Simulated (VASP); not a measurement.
# InSe with SCAN: from relaxation to properties

What structure and properties does SCAN give InSe, and how near are they to the measured ones? The steps: full relaxation (SCAN), second relaxation, single point with fields (SCAN), band structure (SCAN), density of states (SCAN), vibrations at Γ (SCAN) and band structure (SCAN + SOC). Left out of this account: 1 further run (bands with SCAN: it shows nothing beyond the runs told). The start is a computed cell from the Materials Project.

Method: SCAN; plane waves and PAW (In_d, Se), in the first sound run; inputs show where later runs differ, in VASP 6.6.1.

**Measured values to reproduce.**

“Indium selenide: an insight into electronic band structure and surface excitations” (2017, pmc:5469805) reports for InSe, beta polytype, hexagonal, by X-ray diffraction (single crystal grown by modified Bridgman-Stockbarger method): lattice constant a (a = b) 4.005 ± 0.004 Å; lattice constant c 16.66 ± 0.004 Å.

Report form: the programs' logs are mostly left out.

## (1) The structure

Before any relaxation, the start is as follows. Symmetry: P6_3/mmc, No. 194, hexagonal system. Conventional cell: a = 4.042 Å, b = 4.042 Å, c = 17.428 Å, α = 90.00°, β = 90.00°, γ = 120.00°. In has 3 Se at 2.65 Å and 1 In at 2.80 Å nearest. Se has 3 In at 2.65 Å nearest. Farther neighbours and most contacts between anions are not listed.

Structure file:

```
In Se
1.0
     4.04173    0.00000    0.00000
    -2.02087    3.50024    0.00000
     0.00000    0.00000   17.42844
In Se
4 4
Direct
  0.33333 0.66667 0.33030
  0.66667 0.33333 0.83030
  0.66667 0.33333 0.66970
  0.33333 0.66667 0.16970
  0.33333 0.66667 0.59732
  0.66667 0.33333 0.09732
  0.66667 0.33333 0.40268
  0.33333 0.66667 0.90268
```

## (2) Full relaxation (SCAN)

The start need not lie at this functional's minimum. ISIF = 3 frees volume, shape and positions, and EDIFFG sets the threshold on forces and stress at which the search stops. SCAN adds the kinetic-energy density; it is numerically more delicate than r2SCAN.

Input file INCAR:

```
SYSTEM = InSe
PREC = Accurate
ENCUT = 400
EDIFF = 1E-06
NELM = 100
ISMEAR = 0
SIGMA = 0.05
LREAL = .FALSE.
ALGO = Normal
METAGGA = SCAN
LASPH = .TRUE.
NBANDS = 47
LORBIT = 11
LWAVE = .FALSE.
LCHARG = .FALSE.
KPAR = 4
IBRION = 2
NSW = 60
ISIF = 3
EDIFFG = -0.01
```

Input file POSCAR:

```
InSe
1.0
    4.0417341675      0.0000000000      0.0000000000
   -2.0208670837      3.5002444644      0.0000000000
    0.0000000000      0.0000000000     17.4284434000
In Se
4 4
Direct
    0.3333333300      0.6666666700      0.3303039600
    0.6666666700      0.3333333300      0.8303039600
    0.6666666700      0.3333333300      0.6696960400
    0.3333333300      0.6666666700      0.1696960400
    0.3333333300      0.6666666700      0.5973247600
    0.6666666700      0.3333333300      0.0973247600
    0.6666666700      0.3333333300      0.4026752400
    0.3333333300      0.6666666700      0.9026752400
```

Input file KPOINTS:

```
Automatic mesh
0
Gamma
8 8 2
0 0 0
```

The projector-augmented-wave data sets are In_d and Se (PBE family, release 64).

Started as:

```
$ mpirun -np 4 vasp_std
```

It took 15 min on 4 MPI ranks of Intel Xeon 6975P-C (Granite Rapids), shared host; peak memory 1.5 GiB.

The gap is read on the k-mesh alone, so it is an upper bound where the band edges lie off the mesh. The bonds form layers, held to each other by dispersion, which SCAN holds only at short range, so the spacing between them may come out too wide. The PAW data sets were made with PBE, which is usual practice but a small mismatch for other functionals. The run keeps the 24 symmetry operations of its start, so it cannot find a distortion of lower symmetry.

The steps of the relaxation:

| step | energy less that of the first step (eV) | largest force (eV/Å) | pressure (GPa) | volume (Å³) |
| --- | --- | --- | --- | --- |
| 1 | 0.0000 | 0.0824 | -0.55 | 246.56 |
| 2 | -0.0034 | 0.0827 | 0.19 | 242.77 |
| 3 | -0.0044 | 0.0600 | -0.10 | 244.24 |
| 4 | -0.0043 | 0.0614 | 0.05 | 243.52 |
| 5 | -0.0053 | 0.0271 | -0.03 | 243.46 |
| 6 | -0.0053 | 0.0272 | -0.03 | 243.46 |
| 7 | -0.0055 | 0.0237 | -0.02 | 243.24 |
| 8 | -0.0058 | 0.0219 | 0.02 | 242.57 |
| 9 | -0.0051 | 0.0284 | 0.10 | 241.23 |
| 10 | -0.0057 | 0.0249 | 0.04 | 242.12 |
| 11 | -0.0061 | 0.0210 | 0.01 | 242.13 |
| 12 | -0.0068 | 0.0144 | -0.07 | 242.13 |
| 13 | -0.0066 | 0.0200 | 0.02 | 241.60 |
| 14 | -0.0068 | 0.0097 | -0.01 | 241.82 |

| conventional cell, symmetrised | before | after | change |
| --- | --- | --- | --- |
| a (Å) | 4.042 | 4.026 | -0.4 % |
| b (Å) | 4.042 | 4.026 | -0.4 % |
| c (Å) | 17.428 | 17.226 | -1.2 % |
| volume (Å³/atom) | 30.82 | 30.23 | -1.9 % |

The atoms that moved most (Å, as changes of fractional coordinates times the final cell):

| atom | dx | dy | dz | length |
| --- | --- | --- | --- | --- |
| Se8 | 0.000 | 0.000 | 0.022 | 0.022 |
| Se5 | 0.000 | 0.000 | -0.022 | 0.022 |
| Se7 | 0.000 | 0.000 | 0.022 | 0.022 |
| Se6 | 0.000 | 0.000 | -0.022 | 0.022 |

Final coordinates:

```
In Se
1.0
     4.02611    0.00000    0.00000
    -2.01306    3.48672    0.00000
     0.00000    0.00000   17.22589
In Se
4 4
Direct
  0.33333 0.66667 0.33047
  0.66667 0.33333 0.83047
  0.66667 0.33333 0.66953
  0.33333 0.66667 0.16953
  0.33333 0.66667 0.59606
  0.66667 0.33333 0.09606
  0.66667 0.33333 0.40394
  0.33333 0.66667 0.90394
```

This step gave:

| Quantity | Value |
| --- | --- |
| electrons | 76 |
| bands | 47 |
| irreducible k-points | 20 |
| symmetry operations | 24 |
| free energy (TOTEN) | -218.6123 eV |
| Fermi energy | 3.710 eV |
| pressure | -0.01260 GPa |
| metallic | no |
| valence top at k | 0, 0, 0 |
| conduction bottom at k | 0, 0, 0 |
| least direct gap at k | 0, 0, 0 |
| SCF cycles over all ionic steps | 142 |
| gap on the k-mesh | 0.8290 eV |
| least direct gap on the k-mesh | 0.8290 eV |

It ends with a largest force of 0.010 eV/Å and a pressure of -0.01 GPa.

## (3) Second relaxation

A relaxation keeps the plane waves of the cell it began with, so it is repeated from the new cell, on a basis made for it.

INCAR is that of step 2.

Input file POSCAR:

```
InSe
1.0
    4.0261119693      0.0000000000      0.0000000000
   -2.0130559846      3.4867152439      0.0000000000
    0.0000000000      0.0000000000     17.2258901675
In Se
4 4
Direct
    0.3333333300      0.6666666700      0.3304684201
    0.6666666700      0.3333333300      0.8304684201
    0.6666666700      0.3333333300      0.6695315799
    0.3333333300      0.6666666700      0.1695315799
    0.3333333300      0.6666666700      0.5960620382
    0.6666666700      0.3333333300      0.0960620382
    0.6666666700      0.3333333300      0.4039379618
    0.3333333300      0.6666666700      0.9039379618
```

KPOINTS is that of step 2.

Started as:

```
$ mpirun -np 4 vasp_std
```

Wall time 3.2 min (4 MPI ranks); peak memory 1.5 GiB; 13 min of CPU time.

Step by step:

| step | energy less that of the first step (eV) | largest force (eV/Å) | pressure (GPa) | volume (Å³) |
| --- | --- | --- | --- | --- |
| 1 | 0.0000 | 0.0344 | -0.05 | 241.82 |
| 2 | -0.0002 | 0.0037 | 0.01 | 241.47 |

| conventional cell, symmetrised | before | after | change |
| --- | --- | --- | --- |
| a (Å) | 4.026 | 4.027 | +0.0 % |
| b (Å) | 4.026 | 4.027 | +0.0 % |
| c (Å) | 17.226 | 17.197 | -0.2 % |
| volume (Å³/atom) | 30.23 | 30.18 | -0.1 % |

Final coordinates:

```xyz
8
Lattice="4.0266 0.0000 0.0000 -2.0133 3.4872 0.0000 0.0000 0.0000 17.1971" Properties=species:S:1:pos:R:3 pbc="T T T"
In    0.0000    2.3248    5.6814
In    2.0133    1.1624   14.2800
In    2.0133    1.1624   11.5156
In    0.0000    2.3248    2.9171
Se    0.0000    2.3248   10.2509
Se    2.0133    1.1624    1.6524
Se    2.0133    1.1624    6.9462
Se    0.0000    2.3248   15.5447
```

Numbers from this step:

- free energy (TOTEN): -218.6102 eV
- Fermi energy: 3.724 eV
- pressure: 0.01001 GPa
- SCF cycles over all ionic steps: 34
- gap on the k-mesh: 0.8273 eV
- least direct gap on the k-mesh: 0.8273 eV

It ends with a largest force of 0.004 eV/Å and a pressure of 0.01 GPa. The volume moved by only 0.14 %, so the volume is settled.

## (4) Single point with fields (SCAN)

A single point on the relaxed cell gives a clean self-consistent state, with density, ELF and potential written out.

Changes to INCAR since step 3:

```diff
@@ -14,7 +14,5 @@
 LWAVE = .FALSE.
-LCHARG = .FALSE.
-KPAR = 4
-IBRION = 2
-NSW = 60
-ISIF = 3
-EDIFFG = -0.01
+LCHARG = .TRUE.
+ISIF = 2
+LELF = .TRUE.
+LVHAR = .TRUE.
```

Input file POSCAR:

```
InSe
1.0
    4.0266429097      0.0000000000      0.0000000000
   -2.0133214548      3.4871750518      0.0000000000
    0.0000000000      0.0000000000     17.1970765823
In Se
4 4
Direct
    0.3333333300      0.6666666700      0.3303722046
    0.6666666700      0.3333333300      0.8303722046
    0.6666666700      0.3333333300      0.6696277954
    0.3333333300      0.6666666700      0.1696277954
    0.3333333300      0.6666666700      0.5960840305
    0.6666666700      0.3333333300      0.0960840305
    0.6666666700      0.3333333300      0.4039159695
    0.3333333300      0.6666666700      0.9039159695
```

KPOINTS is that of step 3.

Started as:

```
$ mpirun -np 4 vasp_std
```

The job ended after 2.1 min (4 MPI ranks; peak memory 0.83 GiB).

Numbers from this step:

| Item | Value |
| --- | --- |
| SCF cycles | 23 |
| bands | 48 |
| free energy (TOTEN) | -218.6100 eV |
| Fermi energy | 3.726 eV |
| pressure | 0.007990 GPa |

Valence electrons inside each PAW sphere by angular momentum. Sphere charges, by row:

| atom | s (e) | p (e) | d (e) | tot (e) |
| --- | --- | --- | --- | --- |
| In1 | 0.868 | 0.701 | 9.883 | 11.45 |
| In2 | 0.868 | 0.701 | 9.883 | 11.45 |
| In3 | 0.868 | 0.701 | 9.883 | 11.45 |
| In4 | 0.868 | 0.701 | 9.883 | 11.45 |
| Se5 | 1.471 | 2.376 | 0.022 | 3.869 |
| Se6 | 1.471 | 2.376 | 0.022 | 3.869 |
| Se7 | 1.471 | 2.376 | 0.022 | 3.869 |
| Se8 | 1.471 | 2.376 | 0.022 | 3.869 |

ELF in the ac plane at fractional y = 0.333, with atoms of In and Se within 0.2 Å of it. It is the smooth field of the valence electrons, not physical close to the nuclei.

Ten even steps from '0' (0.01) to '9' (0.89), each cell a mean:
```
23442100000000
67876521000024
67777532222224
34554232000122
21112232101232
20002444444444
20002344434444
22222232000132
45665322101222
77887532121124
57776410000013
11221000111000
10001368999864
51004799989998
52114799756898
32222478888875
22222222333322
34443210000001
34443210000001
22222234555432
32113588888886
52115899756898
41003699999998
00000146787642
```
Columns run along a (4.0 Å), rows up along c (17.2 Å). Atoms in or near the plane, at fractional coordinates: In at (0.67, 0.83), In at (0.67, 0.67), Se at (0.67, 0.10), Se at (0.67, 0.40).

Electrostatic potential energy in the ac plane at fractional y = 0.333, with atoms of In and Se within 0.2 Å of it. With pseudopotentials it is smooth inside the atoms' cores, unlike the true potential.

Ten even steps from '_' (-67 eV) to '@' (5 eV), each cell a mean:
```
@@@@@@@@@@@@@@@@@@@@@@@@@@@@
@@@@@@@@@@@@@@@@@@@@@@@@@@@@
@@@@@@@@@@@@@@%%##**##%%@@@@
@@@@@@@@@@@@**::______..++%%
@@@@@@@@@@@@##--______::**%%
@@@@@@@@@@@@@@%%%%####%%@@@@
@@@@@@@@@@@@@@%%**++**##%%@@
@@@@@@@@@@@@**::________++%%
@@@@@@@@@@@@##==......--**%%
@@@@@@@@@@@@@@@@%%%%%%%%@@@@
@@@@@@@@@@@@@@@@@@@@@@@@@@@@
@@@@@@@@@@@@@@@@@@@@@@@@@@@@
@@@@@@@@@@@@@@@@@@%%@@@@@@@@
@@@@@@@@@@@@%%++--==--==##@@
@@@@@@@@@@@@##==--==----**%%
@@@@@@@@@@@@@@%%######%%@@@@
@@@@@@@@@@@@@@@@@@@@@@@@@@@@
@@@@@@@@@@@@@@@@@@@@@@@@@@@@
@@@@@@@@@@@@@@@@@@@@@@@@@@@@
@@@@%%@@@@@@@@@@@@@@@@@@@@@@
@@@@@@@@@@@@%%##++++++**%%@@
@@@@@@@@@@@@##----++==::**%%
@@@@@@@@@@@@%%##++==++**%%@@
@@@@@@@@@@@@@@@@@@@@@@@@@@@@
```
Columns run along a (4.0 Å; values clipped at the 3rd and 97th percentile), rows up along c (17.2 Å). Atoms in or near the plane, at fractional coordinates: In at (0.67, 0.83), In at (0.67, 0.67), Se at (0.67, 0.10), Se at (0.67, 0.40).

Valence density in the ac plane at fractional y = 0.333, with atoms of In and Se within 0.2 Å of it. It is the smooth field of the valence electrons, not physical close to the nuclei.

Values in units of 1e0 e/Å³, 24 rows by 14 columns, each cell a mean:
```
0.0 0.1 0.1 0.1 0.0 0.0 0.0 0.0 0.0 0.0 0.0 0.0 0.0 0.0
0.1 0.2 0.2 0.2 0.2 0.1 0.1 0.1 0.1 0.0 0.1 0.1 0.1 0.1
0.2 0.3 0.3 0.3 0.2 0.2 0.2 0.3 0.5 0.7 0.6 0.4 0.2 0.2
0.2 0.2 0.2 0.2 0.2 0.2 0.6 2.0 5.6 7.8 6.4 3.3 0.8 0.3
0.1 0.1 0.1 0.1 0.1 0.2 0.6 1.7 4.7 6.5 5.3 2.8 0.7 0.3
0.1 0.0 0.0 0.0 0.1 0.1 0.2 0.3 0.5 0.6 0.5 0.4 0.2 0.1
0.1 0.0 0.0 0.0 0.1 0.1 0.2 0.4 0.9 1.2 1.0 0.6 0.3 0.1
0.1 0.1 0.1 0.1 0.1 0.2 0.7 2.4 6.5 8.9 7.3 3.8 0.9 0.3
0.2 0.2 0.2 0.2 0.2 0.2 0.5 1.4 3.7 5.2 4.2 2.2 0.6 0.3
0.2 0.3 0.3 0.3 0.2 0.2 0.2 0.2 0.2 0.3 0.2 0.2 0.2 0.2
0.1 0.1 0.2 0.2 0.1 0.1 0.1 0.0 0.0 0.0 0.0 0.0 0.1 0.1
0.0 0.0 0.0 0.0 0.0 0.0 0.0 0.0 0.0 0.0 0.0 0.0 0.0 0.0
0.0 0.0 0.0 0.0 0.0 0.1 0.1 0.2 0.3 0.3 0.3 0.2 0.1 0.1
0.1 0.1 0.0 0.0 0.1 0.2 0.5 0.7 0.7 0.6 0.7 0.8 0.5 0.3
0.2 0.1 0.1 0.1 0.2 0.3 0.6 0.8 0.5 0.2 0.4 0.8 0.7 0.4
0.2 0.2 0.2 0.2 0.2 0.2 0.3 0.4 0.5 0.5 0.5 0.5 0.3 0.2
0.1 0.2 0.2 0.2 0.1 0.1 0.1 0.1 0.1 0.1 0.1 0.1 0.1 0.1
0.1 0.1 0.1 0.1 0.1 0.1 0.0 0.0 0.0 0.0 0.0 0.0 0.0 0.1
0.1 0.1 0.1 0.1 0.1 0.1 0.0 0.0 0.0 0.0 0.0 0.0 0.0 0.1
0.2 0.2 0.2 0.2 0.2 0.1 0.1 0.1 0.2 0.2 0.2 0.1 0.1 0.1
0.2 0.2 0.2 0.2 0.2 0.3 0.4 0.6 0.6 0.6 0.6 0.6 0.4 0.3
0.2 0.1 0.1 0.1 0.2 0.3 0.6 0.8 0.4 0.0 0.3 0.8 0.7 0.4
0.1 0.0 0.0 0.0 0.1 0.2 0.4 0.6 0.7 0.7 0.7 0.7 0.4 0.2
0.0 0.0 0.0 0.0 0.0 0.0 0.1 0.1 0.2 0.2 0.2 0.1 0.1 0.0
```
Columns run along a (4.0 Å), rows up along c (17.2 Å). Atoms in or near the plane, at fractional coordinates: In at (0.67, 0.83), In at (0.67, 0.67), Se at (0.67, 0.10), Se at (0.67, 0.40).

In this run the pressure is 0.01 GPa, small enough to go on.

## (5) Band structure (SCAN)

The mesh alone shows little of the dispersion and can miss band extrema, so KPOINTS_OPT adds a path through the symmetry points after the self-consistent cycle.

Input file INCAR:

```
SYSTEM = InSe
PREC = Accurate
ENCUT = 400
EDIFF = 1E-06
NELM = 100
ISMEAR = 0
SIGMA = 0.05
LREAL = .FALSE.
ALGO = Normal
METAGGA = SCAN
LASPH = .TRUE.
NBANDS = 59
LORBIT = 11
LWAVE = .FALSE.
LCHARG = .FALSE.
KPAR = 4
```

POSCAR is that of step 4.

KPOINTS is that of step 4.

Input file KPOINTS_OPT:

```
Line mode
12
Line-mode
Reciprocal
  0.00000000   0.00000000   0.00000000 GAMMA
  0.50000000   0.00000000   0.00000000 M

  0.50000000   0.00000000   0.00000000 M
  0.33333333   0.33333333   0.00000000 K

  0.33333333   0.33333333   0.00000000 K
  0.00000000   0.00000000   0.00000000 GAMMA

  0.00000000   0.00000000   0.00000000 GAMMA
  0.00000000   0.00000000   0.50000000 A

  0.00000000   0.00000000   0.50000000 A
  0.50000000   0.00000000   0.50000000 L

  0.50000000   0.00000000   0.50000000 L
  0.33333333   0.33333333   0.50000000 H

  0.33333333   0.33333333   0.50000000 H
  0.00000000   0.00000000   0.50000000 A

  0.50000000   0.00000000   0.50000000 L
  0.50000000   0.00000000   0.00000000 M

  0.33333333   0.33333333   0.00000000 K
  0.33333333   0.33333333   0.50000000 H
```

Started as:

```
$ mpirun -np 4 vasp_std
```

Wall time 7.6 min (4 MPI ranks); peak memory 1.9 GiB.

Spin-orbit coupling is off here; with elements this heavy it splits and shifts levels by tenths of an eV or more.

This step gave:

```
SCF cycles                        : 26
bands                             : 59
Fermi energy                      : 3.689 eV
pressure                          : 0.008826 GPa
least gap on mesh and path        : 0.8273 eV
least direct gap on mesh and path : 0.8273 eV
```

Electronic bands along the path, in eV, zero at the valence-band top; v1 is the highest filled band, c1 the lowest empty one:

| point | v4 | v3 | v2 | v1 | c1 | c2 | c3 | c4 |
| --- | --- | --- | --- | --- | --- | --- | --- | --- |
| Γ | -1.24 | -1.15 | -1.15 | 0.00 | 0.83 | 1.89 | 2.56 | 2.58 |
| 0.55 of the way | -1.89 | -1.72 | -0.91 | -0.70 | 2.15 | 2.30 | 2.41 | 2.64 |
| M | -2.11 | -2.09 | -1.92 | -1.41 | 1.58 | 1.60 | 2.16 | 2.24 |
| 0.45 of the way | -2.36 | -1.97 | -1.92 | -1.42 | 2.12 | 2.12 | 2.28 | 2.71 |
| K | -2.08 | -2.08 | -1.74 | -1.74 | 1.88 | 2.33 | 2.79 | 2.79 |
| 0.45 of the way | -2.28 | -1.91 | -0.89 | -0.88 | 2.55 | 2.69 | 2.83 | 2.97 |
| Γ | -1.24 | -1.15 | -1.15 | 0.00 | 0.83 | 1.89 | 2.56 | 2.58 |
| 0.45 of the way | -1.17 | -1.16 | -1.16 | -0.24 | 1.05 | 1.79 | 2.56 | 2.58 |
| A | -1.18 | -1.18 | -0.74 | -0.74 | 1.47 | 1.47 | 2.57 | 2.57 |
| 0.45 of the way | -1.64 | -1.64 | -0.63 | -0.63 | 2.31 | 2.31 | 2.73 | 2.73 |
| L | -2.15 | -2.15 | -1.67 | -1.67 | 1.81 | 1.81 | 1.94 | 1.94 |
| 0.45 of the way | -2.13 | -2.13 | -1.63 | -1.63 | 2.17 | 2.17 | 2.42 | 2.42 |
| H | -2.27 | -2.27 | -1.63 | -1.63 | 2.08 | 2.08 | 2.69 | 2.69 |
| 0.55 of the way | -2.01 | -2.01 | -0.69 | -0.69 | 2.59 | 2.59 | 3.04 | 3.04 |
| A | -1.18 | -1.18 | -0.74 | -0.74 | 1.47 | 1.47 | 2.57 | 2.57 |
| jump to L | -2.15 | -2.15 | -1.67 | -1.67 | 1.81 | 1.81 | 1.94 | 1.94 |
| 0.55 of the way | -2.15 | -2.10 | -1.86 | -1.47 | 1.62 | 1.70 | 2.06 | 2.17 |
| M | -2.11 | -2.09 | -1.92 | -1.41 | 1.58 | 1.60 | 2.16 | 2.24 |
| jump to K | -2.08 | -2.08 | -1.74 | -1.74 | 1.88 | 2.33 | 2.79 | 2.79 |
| 0.55 of the way | -2.19 | -2.19 | -1.67 | -1.67 | 1.95 | 2.24 | 2.73 | 2.73 |
| H | -2.27 | -2.27 | -1.63 | -1.63 | 2.08 | 2.08 | 2.69 | 2.69 |

Of the projections kept (In, Se), the largest for each band there; the rest of the weight can lie on other orbitals:

| point | v4 | v3 | v2 | v1 | c1 | c2 | c3 | c4 |
| --- | --- | --- | --- | --- | --- | --- | --- | --- |
| Γ | Se 0.84 | Se 0.86 | Se 0.86 | Se 0.76 | In 0.52 | Se 0.60 | In 0.68 | In 0.72 |
| M | Se 0.81 | Se 0.78 | In 0.51 | Se 0.51 | In 0.67 | In 0.52 | Se 0.52 | In 0.59 |
| K | Se 0.85 | Se 0.85 | In 0.60 | In 0.60 | In 0.58 | In 0.50 | In 0.61 | In 0.61 |
| Γ | Se 0.84 | Se 0.86 | Se 0.86 | Se 0.76 | In 0.52 | Se 0.60 | In 0.68 | In 0.72 |
| A | Se 0.86 | Se 0.86 | Se 0.70 | Se 0.70 | Se 0.57 | Se 0.57 | In 0.69 | In 0.69 |
| L | Se 0.78 | Se 0.78 | In 0.50 | In 0.50 | In 0.57 | In 0.57 | In 0.58 | In 0.58 |

The path finds the gap of the mesh within 0.02 eV, so the mesh comes close to both band edges.

## (6) Density of states (SCAN)

Here the states are counted by energy and projected on the atoms. The mesh is finer than in the run before.

Changes to INCAR since step 5:

```diff
@@ -5,3 +5,3 @@
 NELM = 100
-ISMEAR = 0
+ISMEAR = -5
 SIGMA = 0.05
@@ -16 +16,2 @@
 KPAR = 4
+NEDOS = 2001
```

POSCAR is that of step 5.

Input file KPOINTS:

```
Automatic mesh
0
Gamma
11 11 3
0 0 0
```

Started as:

```
$ mpirun -np 4 vasp_std
```

Elapsed: 4.2 min, on 4 MPI ranks; peak memory 1.8 GiB; 17 min of CPU time.

This step gave:

```
SCF cycles                     : 25
irreducible k-points           : 32
free energy (TOTEN)            : -218.6113 eV
Fermi energy                   : 3.454 eV
pressure                       : 0.008247 GPa
gap on the k-mesh              : 0.8274 eV
least direct gap on the k-mesh : 0.8274 eV
```

The density of states has structure finer than the step of the table below, so its rows give means over 0.5 eV, whole bins alone (the curve runs from -12.0 to 4.37 eV). Peaks (eV: height): total -6.10: 12.1, -2.21: 12.4, -2.00: 14.1, 2.39: 10.4; Se p -3.55: 3.01, -2.21: 5.47, -2.00: 6.49, 2.39: 2.31; In p -3.55: 1.27, -2.21: 1.19, -2.00: 1.23, 4.22: 1.80; In s -6.38: 4.36, -6.10: 4.82, -5.53: 2.02, 2.46: 2.32; Se s -6.10: 0.862, -4.05: 0.133, 2.39: 0.249, 4.01: 0.196.

States under -12.0 eV and over 4.4 eV are left out. Density of states against energy, zero at the valence-band top; means over each step; values in states/eV/cell:

| energy (eV) | total | Se p | In p | In s | Se s |
| --- | --- | --- | --- | --- | --- |
| -7.0 | 0 | 0 | 0 | 0 | 0 |
| -6.5 | 3.79 | 0.548 | 0.0381 | 1.66 | 0.0764 |
| -6.0 | 4.24 | 0.434 | 0.114 | 1.71 | 0.280 |
| -5.5 | 3.68 | 0.922 | 0.169 | 1.06 | 0.0418 |
| -5.0 | 1.68 | 0.424 | 0.0661 | 0.472 | 0.0614 |
| -4.5 | 1.24 | 0.312 | 0.0329 | 0.349 | 0.0717 |
| -4.0 | 1.66 | 0.457 | 0.0781 | 0.329 | 0.0817 |
| -3.5 | 6.00 | 1.93 | 0.786 | 0.180 | 0.0574 |
| -3.0 | 5.30 | 1.98 | 0.609 | 0.0877 | 0.0300 |
| -2.5 | 8.70 | 3.62 | 0.930 | 0.109 | 0.0529 |
| -2.0 | 9.35 | 4.18 | 0.917 | 0.103 | 0.0577 |
| -1.5 | 5.87 | 2.30 | 0.858 | 0.213 | 0.0144 |
| -1.0 | 3.26 | 1.18 | 0.531 | 0.140 | 0.0101 |
| -0.5 | 1.26 | 0.515 | 0.172 | 0.0429 | 0.00548 |
| 0.0 | 0.153 | 0.0678 | 0.0178 | 0.00395 | 8.3e-4 |
| 0.5 | 0 | 0 | 0 | 0 | 0 |
| 1.0 | 0.0191 | 0.00399 | 2.4e-4 | 0.00496 | 0.00223 |
| 1.5 | 0.360 | 0.0689 | 0.0189 | 0.0706 | 0.0229 |
| 2.0 | 4.63 | 0.836 | 0.357 | 0.701 | 0.130 |
| 2.5 | 8.16 | 1.77 | 0.496 | 1.80 | 0.163 |
| 3.0 | 2.56 | 0.388 | 0.375 | 0.418 | 0.0740 |
| 3.5 | 1.19 | 0.123 | 0.234 | 0.0442 | 0.0401 |
| 4.0 | 5.59 | 0.482 | 1.27 | 0.120 | 0.162 |

The gap on this mesh is 0.83 eV. In the top eV of the valence band the largest shares in the PAW spheres are Se p 39 % and In p 14 %; in the lowest eV of the conduction band, In s 18 %, Se p 18 % and In p 6 %. The rest lies in smaller channels or between the spheres.

[end of part 1 of 2]

[Lines on the potential files, build, host, timing and source positions are cut from VASP's logs without a mark.]

[Logs are printed without paths, hosts, clocks, repeated set-up lines and the standing remarks that a program may print on its own settings, such as how far it seeks lower states.]

[Hosts, paths, dates, database ids (printed as entryN), source tags and the programs' standing remarks are cut or masked in the printed files.]

[A measured line is paired with the nearest computed mode of its activity, which favours agreement.]

[In band tables of VASP the shares of atoms and orbitals are scaled to a sum of 1 inside the atoms' spheres.]
